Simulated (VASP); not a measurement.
**CrO2: accuracy against cost in the number of MPI ranks and plane-wave cutoff**

Aim: find what the number of MPI ranks and plane-wave cutoff change for CrO2, and what they cost. The series runs use r2SCAN. The number of MPI ranks tried: 1 ranks; 2 ranks; 4 ranks; 8 ranks. The plane-wave cutoff tried: ENCUT = 240; ENCUT = 300; ENCUT = 360; ENCUT = 400; ENCUT = 460; ENCUT = 520; ENCUT = 640; ENCUT = 800. The start is a cell from a database of measured crystal structures.

Main program and level: VASP 6.6.1; r2SCAN, spin-polarised from a ferromagnetic start; plane waves and PAW (Cr_pv, O).

### Step 1. The starting structure

It takes space group P4_2/mnm (No. 136, tetragonal). The conventional cell has a = 4.421 Å, b = 4.421 Å, c = 2.917 Å, α = 90.00°, β = 90.00°, γ = 90.00°. Cr has 6 O at 1.88 to 1.92 Å nearest. Nearest to O lie 3 Cr at 1.88 to 1.92 Å. Farther neighbours and most contacts between anions are not listed.

### Step 2. Number of MPI ranks: 1 ranks

The same run on more MPI ranks shows how well it scales. r2SCAN adds the kinetic-energy density, costs more than a GGA and is run with LASPH.

File INCAR:

```
SYSTEM = CrO2
PREC = Accurate
ENCUT = 520
EDIFF = 1E-06
NELM = 100
ISMEAR = -1
SIGMA = 0.05
LREAL = .FALSE.
ALGO = Normal
METAGGA = R2SCAN
LASPH = .TRUE.
NBANDS = 37
ISPIN = 2
MAGMOM = 3 3 0 0 0 0
LMAXMIX = 4
LORBIT = 11
LWAVE = .FALSE.
LCHARG = .FALSE.
ISIF = 2
```

File POSCAR:

```
CrO2
1.0
    4.4210000000      0.0000000000      0.0000000000
    0.0000000000      4.4210000000      0.0000000000
    0.0000000000      0.0000000000      2.9170000000
Cr O
2 4
Direct
    0.0000000000      0.0000000000      0.0000000000
    0.5000000000      0.5000000000      0.5000000000
    0.3010000000      0.3010000000      0.0000000000
    0.1990000000      0.8010000000      0.5000000000
    0.6990000000      0.6990000000      0.0000000000
    0.8010000000      0.1990000000      0.5000000000
```

File KPOINTS:

```
Automatic mesh
0
Gamma
5 5 8
0 0 0
```

The projector-augmented-wave data sets are Cr_pv and O (PBE family, release 64).

The run is started by

```bash
$ mpirun -np 1 vasp_std
```

Output:

```text
[banner, memory and clock lines left out]
running    1 mpi-ranks, on    1 nodes
[...]
|                                                                             |
|               ----> ADVICE to this user running VASP <----                  |
|                                                                             |
|     You enforced a specific xc type in the INCAR file but a different       |
|     [... a line on the potential file left out ...]
|     I HOPE YOU KNOW WHAT YOU ARE DOING!                                     |
|                                                                             |

 LDA part: xc-table for (None), standard interpolation
 POSCAR, INCAR and KPOINTS ok, starting setup
[...]
entering main loop
       N       E                     dE             d eps       ncg     rms          rms(c)
DAV:   1     0.576337240519E+03    0.57634E+03   -0.26525E+04  4440   0.150E+03
DAV:   2    -0.447101437478E+02   -0.62105E+03   -0.57615E+03  4616   0.462E+02
DAV:   3    -0.955187532781E+02   -0.50809E+02   -0.49876E+02  4925   0.144E+02
DAV:   4    -0.964206293120E+02   -0.90188E+00   -0.89297E+00  5147   0.197E+01
[...]
DAV:  75    -0.671933946995E+02   -0.21603E-01   -0.58258E-03  5257   0.262E-01    0.131E+02
DAV:  76    -0.671678462330E+02    0.25548E-01   -0.93714E-03  5382   0.453E-01    0.856E+01
DAV:  77    -0.671869579952E+02   -0.19112E-01   -0.67278E-03  5236   0.443E-01    0.120E+02
 hard stop encountered!  aborting job ...
|                                                                             |
|           W    W    AA    RRRRR   N    N  II  N    N   GGGG   !!!           |
|           W    W   A  A   R    R  NN   N  II  NN   N  G    G  !!!           |
|           W    W  A    A  R    R  N N  N  II  N N  N  G       !!!           |
|           W WW W  AAAAAA  RRRRR   N  N N  II  N  N N  G  GGG   !            |
|           WW  WW  A    A  R   R   N   NN  II  N   NN  G    G                |
|           W    W  A    A  R    R  N    N  II  N    N   GGGG   !!!           |
|                                                                             |
|     The electronic self-consistency was not achieved in the given           |
|     number of steps (NELM). The forces and other quantities evaluated       |
|     might not be reliable so examine the results carefully. If you find     |
|     spurious results, we suggest increasing NELM, if you were close to      |
|     convergence or switching to a different ALGO or adjusting the           |
|     density mixing parameters otherwise.                                    |
|                                                                             |

 soft stop encountered!  aborting job ...
   1 F= -.67186958E+02 E0= -.67169222E+02  d E =-.354718E-01  mag=     4.0000
 deleting file STOPCAR
```

It took 22 min on 1 MPI rank of Intel Xeon Platinum 8488C (Sapphire Rapids), shared host; peak memory 0.27 GiB.

Lines that name or quote the potential files are left out of all logs, and their timing lines are given in words.

The run was stopped at its time limit, by a STOPCAR file.

At the end rms(c) stands at 1e+01, with no steady fall over the second half of the cycles shown.

More ranks or a longer limit would be the way on.

### Step 3. Number of MPI ranks: 2 ranks

Edit INCAR of step 2 so:

```diff
@@ -18,2 +18,3 @@
 LCHARG = .FALSE.
+KPAR = 2
 ISIF = 2
```

POSCAR is that of step 2.

KPOINTS is that of step 2.

The run is started by

```bash
$ mpirun -np 2 vasp_std
```

Output:

```text
[banner, memory and clock lines left out]
running    2 mpi-ranks, on    1 nodes
[...]
[... a notice as in an earlier step ...]

 LDA part: xc-table for (None), standard interpolation
 POSCAR, INCAR and KPOINTS ok, starting setup
[...]
entering main loop
       N       E                     dE             d eps       ncg     rms          rms(c)
[... 5 cycles as in an earlier step ...]
DAV:   6    -0.705495701471E+02    0.25888E+02   -0.66465E+01  5156   0.849E+01    0.645E+02
DAV:   7    -0.721818431887E+02   -0.16323E+01   -0.59361E+00  4699   0.156E+01    0.629E+02
DAV:   8    -0.722346626117E+02   -0.52819E-01   -0.38031E-02  5030   0.130E+00    0.689E+02
DAV:   9    -0.688054624629E+02    0.34292E+01   -0.80113E+01  4961   0.567E+01    0.288E+01
[...]
DAV:  92    -0.671394250005E+02    0.19507E-05   -0.33417E-08  2220   0.145E-03    0.377E-02
DAV:  93    -0.671394232300E+02    0.17705E-05   -0.26438E-08  2220   0.105E-03    0.566E-02
DAV:  94    -0.671394234030E+02   -0.17298E-06   -0.14063E-08  2220   0.535E-04
   1 F= -.67139423E+02 E0= -.67134836E+02  d E =-.917382E-02  mag=     4.0000
```

Wall time 17 min (2 MPI ranks); peak memory 0.53 GiB; 33 min of CPU time.

Parts of OUTCAR (step 3):

```text
  Total       -0.5568085     -0.5568085     -0.5100905      0.0000000      0.0000000      0.0000000
  in kB      -15.6472842    -15.6472842    -14.3344268      0.0000000      0.0000000      0.0000000
  external PRESSURE =     -15.2096651 kB  Pullay stress =       0.0000000 kB

 POSITION                                       TOTAL-FORCE (eV/Angst)
 -----------------------------------------------------------------------------------
      0.00000      0.00000      0.00000         0.000000     -0.000000      0.000000
      2.21050      2.21050      1.45850         0.000000     -0.000000      0.000000
      1.33072      1.33072      0.00000         0.171150      0.171150      0.000000
      0.87978      3.54122      1.45850        -0.171150      0.171150      0.000000
      3.09028      3.09028      0.00000        -0.171150     -0.171150     -0.000000
      3.54122      0.87978      1.45850         0.171150     -0.171150     -0.000000
 -----------------------------------------------------------------------------------
    total drift:                                0.000000      0.000000      0.000000

  FREE ENERGIE OF THE ION-ELECTRON SYSTEM (eV)
  ---------------------------------------------------
  free  energy   TOTEN  =       -67.1394234030 eV

  energy  without entropy=      -67.1302495867  energy(sigma->0) =      -67.13483649

 magnetization (x)
# of ion       s       p       d       tot
------------------------------------------
    1        0.173   0.034   2.157   2.364
    2        0.173   0.034   2.157   2.364
    3       -0.003  -0.125   0.000  -0.129
    4       -0.003  -0.125   0.000  -0.129
    5       -0.003  -0.125   0.000  -0.129
    6       -0.003  -0.125   0.000  -0.129
--------------------------------------------------
tot          0.333  -0.433   4.313   4.214

[... 3 further parts left out ...]
[key lines of the parts left out:]
E-fermi :   5.2666
```

The magnetic state follows from one typed start and may not be the lowest. The k-mesh is coarse for a metal. The PAW data sets were made with PBE, which is usual practice but a small mismatch for other functionals. Oxides and halides of Cr are often magnetic insulators, and a metal at this level, without U or exact exchange, may be an artefact.

The series starts at -11.1891 eV an atom and -1.52 GPa, after 94 cycles in 17 min.

### Step 4. Number of MPI ranks: 4 ranks

Edit INCAR of step 3 so:

```diff
@@ -18,3 +18,3 @@
 LCHARG = .FALSE.
-KPAR = 2
+KPAR = 4
 ISIF = 2
```

POSCAR is that of step 3.

KPOINTS is that of step 3.

The run is started by

```bash
$ mpirun -np 4 vasp_std
```

Output:

```text
[banner, memory and clock lines left out]
running    4 mpi-ranks, on    1 nodes
[...]
[... a notice as in an earlier step ...]

 LDA part: xc-table for (None), standard interpolation
 POSCAR, INCAR and KPOINTS ok, starting setup
[...]
entering main loop
       N       E                     dE             d eps       ncg     rms          rms(c)
[... 5 cycles as in an earlier step ...]
DAV:   6    -0.705495701467E+02    0.25888E+02   -0.66465E+01  5156   0.849E+01    0.645E+02
[... 1 cycle as in an earlier step ...]
DAV:   8    -0.722346626130E+02   -0.52819E-01   -0.38031E-02  5030   0.130E+00    0.689E+02
DAV:   9    -0.688054624605E+02    0.34292E+01   -0.80113E+01  4961   0.567E+01    0.288E+01
DAV:  10    -0.670365408799E+02    0.17689E+01   -0.20190E+00  4605   0.130E+01    0.294E+01
DAV:  11    -0.671797439050E+02   -0.14320E+00   -0.99072E-01  5156   0.119E+01    0.366E+01
[...]
DAV:  91    -0.671394259008E+02    0.39779E-05   -0.73180E-06  4800   0.203E-02    0.209E-01
DAV:  92    -0.671394238616E+02    0.20392E-05   -0.28623E-07  2220   0.328E-03    0.133E-01
DAV:  93    -0.671394230143E+02    0.84723E-06   -0.63835E-08  2220   0.101E-03
   1 F= -.67139423E+02 E0= -.67134840E+02  d E =-.916647E-02  mag=     4.0000
```

Elapsed: 10 min, on 4 MPI ranks; peak memory 1.1 GiB.

OUTCAR, selected parts (step 4):

```text
  Total       -0.5637425     -0.5637425     -0.5143323     -0.0000000      0.0000000      0.0000000
  in kB      -15.8421422    -15.8421422    -14.4536292     -0.0000000      0.0000000      0.0000000
  external PRESSURE =     -15.3793045 kB  Pullay stress =       0.0000000 kB

 POSITION                                       TOTAL-FORCE (eV/Angst)
 -----------------------------------------------------------------------------------
      0.00000      0.00000      0.00000         0.000000      0.000000      0.000000
      2.21050      2.21050      1.45850         0.000000      0.000000      0.000000
      1.33072      1.33072      0.00000         0.171136      0.171136      0.000000
      0.87978      3.54122      1.45850        -0.171136      0.171136      0.000000
      3.09028      3.09028      0.00000        -0.171136     -0.171136     -0.000000
      3.54122      0.87978      1.45850         0.171136     -0.171136     -0.000000
 -----------------------------------------------------------------------------------
    total drift:                                0.000000      0.000000      0.000000

  FREE ENERGIE OF THE ION-ELECTRON SYSTEM (eV)
  ---------------------------------------------------
  free  energy   TOTEN  =       -67.1394230143 eV

  energy  without entropy=      -67.1302565462  energy(sigma->0) =      -67.13483978

 magnetization (x)
# of ion       s       p       d       tot
------------------------------------------
    1        0.173   0.034   2.157   2.364
    2        0.173   0.034   2.157   2.364
    3       -0.003  -0.125   0.000  -0.129
    4       -0.003  -0.125   0.000  -0.129
    5       -0.003  -0.125   0.000  -0.129
    6       -0.003  -0.125   0.000  -0.129
--------------------------------------------------
tot          0.332  -0.433   4.313   4.212

[... 2 parts as in an earlier step ...]

[... 1 further part left out ...]
[key lines of the parts left out:]
E-fermi :   5.2667
```

Against the first of the series the energy stays within 0.01 meV an atom; the pressure moves by -0.02 GPa, after 93 cycles in 10 min.

### Step 5. Number of MPI ranks: 8 ranks

Edit INCAR of step 4 so:

```diff
@@ -18,3 +18,3 @@
 LCHARG = .FALSE.
-KPAR = 4
+KPAR = 8
 ISIF = 2
```

POSCAR is that of step 4.

KPOINTS is that of step 4.

The run is started by

```bash
$ mpirun -np 8 vasp_std
```

Output:

```text
[banner, memory and clock lines left out]
running    8 mpi-ranks, on    1 nodes
[...]
|                                                                             |
|           W    W    AA    RRRRR   N    N  II  N    N   GGGG   !!!           |
|           W    W   A  A   R    R  NN   N  II  NN   N  G    G  !!!           |
|           W    W  A    A  R    R  N N  N  II  N N  N  G       !!!           |
|           W WW W  AAAAAA  RRRRR   N  N N  II  N  N N  G  GGG   !            |
|           WW  WW  A    A  R   R   N   NN  II  N   NN  G    G                |
|           W    W  A    A  R    R  N    N  II  N    N   GGGG   !!!           |
|                                                                             |
|     For optimal performance we recommend to set                             |
|       NCORE = 2 up to number-of-cores-per-socket                            |
|     NCORE specifies how many cores store one orbital (NPAR=cpu/NCORE).      |
|     This setting can greatly improve the performance of VASP for DFT.       |
[...]
|     calculations (for HF NCORE is supported but not extensively tested      |
|     yet).                                                                   |
|                                                                             |

 [... a notice as in an earlier step ...]

 LDA part: xc-table for (None), standard interpolation
 POSCAR, INCAR and KPOINTS ok, starting setup
[...]
entering main loop
       N       E                     dE             d eps       ncg     rms          rms(c)
[... 5 cycles as in an earlier step ...]
DAV:   6    -0.705495701473E+02    0.25888E+02   -0.66465E+01  5156   0.849E+01    0.645E+02
DAV:   7    -0.721818431890E+02   -0.16323E+01   -0.59361E+00  4699   0.156E+01    0.629E+02
DAV:   8    -0.722346626151E+02   -0.52819E-01   -0.38031E-02  5030   0.130E+00    0.689E+02
DAV:   9    -0.688054624562E+02    0.34292E+01   -0.80113E+01  4961   0.567E+01    0.288E+01
[...]
DAV:  93    -0.671394266406E+02    0.28496E-05   -0.20826E-08  2220   0.115E-03    0.188E-02
DAV:  94    -0.671394251554E+02    0.14852E-05   -0.10956E-08  2220   0.763E-04    0.121E-02
DAV:  95    -0.671394241732E+02    0.98218E-06   -0.29085E-09  2220   0.398E-04
   1 F= -.67139424E+02 E0= -.67134839E+02  d E =-.917117E-02  mag=     4.0000
```

Run time: 6.4 min. Hardware: 8 MPI ranks; peak memory 2.4 GiB.

From OUTCAR (step 5):

```text
  Total       -0.5594166     -0.5594166     -0.5113168      0.0000000      0.0000000      0.0000000
  in kB      -15.7205767    -15.7205767    -14.3688899      0.0000000      0.0000000      0.0000000
  external PRESSURE =     -15.2700144 kB  Pullay stress =       0.0000000 kB

 POSITION                                       TOTAL-FORCE (eV/Angst)
 -----------------------------------------------------------------------------------
      0.00000      0.00000      0.00000        -0.000000      0.000000      0.000000
      2.21050      2.21050      1.45850        -0.000000      0.000000      0.000000
      1.33072      1.33072      0.00000         0.171138      0.171138     -0.000000
      0.87978      3.54122      1.45850        -0.171138      0.171138     -0.000000
      3.09028      3.09028      0.00000        -0.171138     -0.171138      0.000000
      3.54122      0.87978      1.45850         0.171138     -0.171138      0.000000
 -----------------------------------------------------------------------------------
    total drift:                                0.000000      0.000000      0.000000

  FREE ENERGIE OF THE ION-ELECTRON SYSTEM (eV)
  ---------------------------------------------------
  free  energy   TOTEN  =       -67.1394241732 eV

  energy  without entropy=      -67.1302530004  energy(sigma->0) =      -67.13483859

 magnetization (x)
# of ion       s       p       d       tot
------------------------------------------
    1        0.173   0.034   2.157   2.364
    2        0.173   0.034   2.157   2.364
    3       -0.003  -0.125   0.000  -0.129
    4       -0.003  -0.125   0.000  -0.129
    5       -0.003  -0.125   0.000  -0.129
    6       -0.003  -0.125   0.000  -0.129
--------------------------------------------------
tot          0.333  -0.433   4.313   4.213

[... 2 parts as in an earlier step ...]

[... 1 further part left out ...]
[key lines of the parts left out:]
E-fermi :   5.2666
```

Against the first of the series the energy stays within 0.01 meV an atom; the pressure moves by -0.01 GPa, after 95 cycles in 6.4 min.

### Step 6. The number of MPI ranks series as a table

This step: convergence of r2SCAN results with the layout; plane waves and PAW (VASP 6.6.1).

Derived from the runs above.

Differences are taken from the run with 2 ranks. Results of the series, by row:

```
setting     status  energy less the reference (meV/atom)  pressure (GPa)  largest force difference (meV/Å)  moment (μB)  SCF cycles  wall time (s)
1 ranks    timeout                                     -               -                                 -            4           -           1316
2 ranks  converged                                     0          -1.521                                 0            4          94          998.2
4 ranks  converged                              -5.48e-4          -1.538                             0.014            4          93          615.1
8 ranks  converged                              -3.50e-4          -1.527                             0.012            4          95          384.1
```

(Continued in part 2 of 3.)

[Lines on the potential files, build, host, timing and source positions are cut from VASP's logs without a mark.]

[Logs are printed without paths, hosts, clocks, repeated set-up lines and the standing remarks that a program may print on its own settings, such as how far it seeks lower states.]

[Hosts, paths, dates, database ids (printed as entryN), source tags and the programs' standing remarks are cut or masked in the printed files.]

[A measured line is paired with the nearest computed mode of its activity, which favours agreement.]

[In band tables of VASP the shares of atoms and orbitals are scaled to a sum of 1 inside the atoms' spheres.]
